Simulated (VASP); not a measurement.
Write the native input for VASP 6.6.1 that does the following.

```yaml
Task: single point
Functional: PBE
Potentials_or_basis: VASP PAW PBE potentials, release 64 (Ta_pv, P)
Cutoff: 520 eV
k_mesh: 2 × 2 × 3
Occupations: fermi-dirac, width 0.1 eV
Spin: no spin polarisation
Dipole_correction: no
Further_INCAR_settings: ALGO = Fast; EDIFF = 1e-07; NBANDS = 72
```

The structure of Ta7P8 (a cell with a defect) lies in POSCAR:

```
Ta7P8
1.0
    0.0000000000      6.5991400000      0.0000000000
    6.5991400000      0.0000000000      0.0000000000
    1.6497850000      1.6497850000     -5.6429580000
Ta P
7 8
Direct
   -0.0298135448     -0.0456177254      0.1223909517
    0.0586406482      0.1530809844      0.6428353711
   -0.0196653600      0.4735042045      0.0754258671
    0.3667229305      0.5822617735      0.5914649728
    0.4753363667     -0.0444666682      0.1081060678
    0.4868345856      0.4781258751      0.0684970542
    0.8424127559      0.5928581170      0.5914639095
    0.2659544599      0.2432166486     -0.0839137913
    0.1616672853      0.4803815421      0.3634055047
    0.2743691412      0.7888276918     -0.1109480170
    0.1497837129      0.8805684818      0.4440841133
    0.7631072890      0.2478783349     -0.0697308043
    0.6504585928      0.3748905643      0.4118104370
    0.7793315293      0.7774809852     -0.0904226117
    0.6328650314      0.8970764286      0.4443173244
```

These files were run (other wordings do the same):

INCAR

```
SYSTEM = Ta7P8
PREC = Accurate ; ENCUT = 520
EDIFF = 1E-7 ; ISMEAR = -1
SIGMA = 0.1 ; LREAL = .FALSE.
LASPH = .TRUE. ; NELM = 60
ALGO = Fast ; ISIF = 2
LWAVE = .FALSE. ; LCHARG = .FALSE.
GGA = PE ; NBANDS = 72
```

KPOINTS

```
regular mesh
0
G
  2 2 3
  0 0 0
```

Potentials or basis: VASP PAW PBE potentials, release 64 (Ta_pv, P).

Command:

```console
$ cat potpaw_PBE.64/Ta_pv/POTCAR potpaw_PBE.64/P/POTCAR > POTCAR
$ mpirun -np 1 vasp_std > vasp.out
```

Results of the run:

| Quantity | Value |
| --- | --- |
| Pressure | 7.5 GPa |
| Largest force | 0.091 eV/Å |
| Band gap on the k mesh | none (metal or under the smearing width) |

Caveat: the k mesh is coarse (spacing up to 0.50 Å⁻¹), so the values aren't converged.

Run time: 2.2 min on 1 thread of Intel(R) Xeon(R) 6975P-C (Granite Rapids), with other jobs on the host, peak memory 0.38 GiB.
